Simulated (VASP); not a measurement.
A run of VASP 6.6.1:

Contents of INCAR:

```
ALGO = Fast ; EDIFF = 1E-6
ENCUT = 520 ; GGA = PE
ISIF = 2 ; ISMEAR = 0
IVDW = 12 ; LASPH = True
LCHARG = False ; LREAL = False
LWAVE = False ; NBANDS = 16
NELM = 80 ; PREC = Accurate
SIGMA = 0.05
```

Contents of KPOINTS:

```
k-points
0
Gamma
  9 9 6
```

Contents of POSCAR:

```
Be3N2
1.0
    2.8177777140      0.0000000000      0.0000000000
   -1.4088888570      2.4402670826      0.0000000000
    0.0000000000      0.0000000000      4.4803411200
Be N
3 2
Direct
    0.0000000000      0.0000000000      0.0000000000
    0.6666666667      0.3333333333      0.6496330000
    0.3333333333      0.6666666667      0.3503670000
    0.3333333333      0.6666666667      0.7470580000
    0.6666666667      0.3333333333      0.2529420000
```

Potentials or basis: VASP PAW PBE potentials, release 64 (Be, N).

Launch:

```bash
$ cat potpaw_PBE.64/Be/POTCAR potpaw_PBE.64/N/POTCAR > POTCAR
$ mpirun -np 1 vasp_std > vasp.out
```

Hardware: 1 thread of Intel(R) Xeon(R) Platinum 8375C CPU @ 2.90GHz (Ice Lake) (shared host).

Q: Estimate the wall time of this run.

A: Wall time 49 s on 1 thread of Intel(R) Xeon(R) Platinum 8375C CPU @ 2.90GHz (Ice Lake), with other jobs on the host, peak memory 0.17 GiB. Counts: scf iterations 14, k points 62.
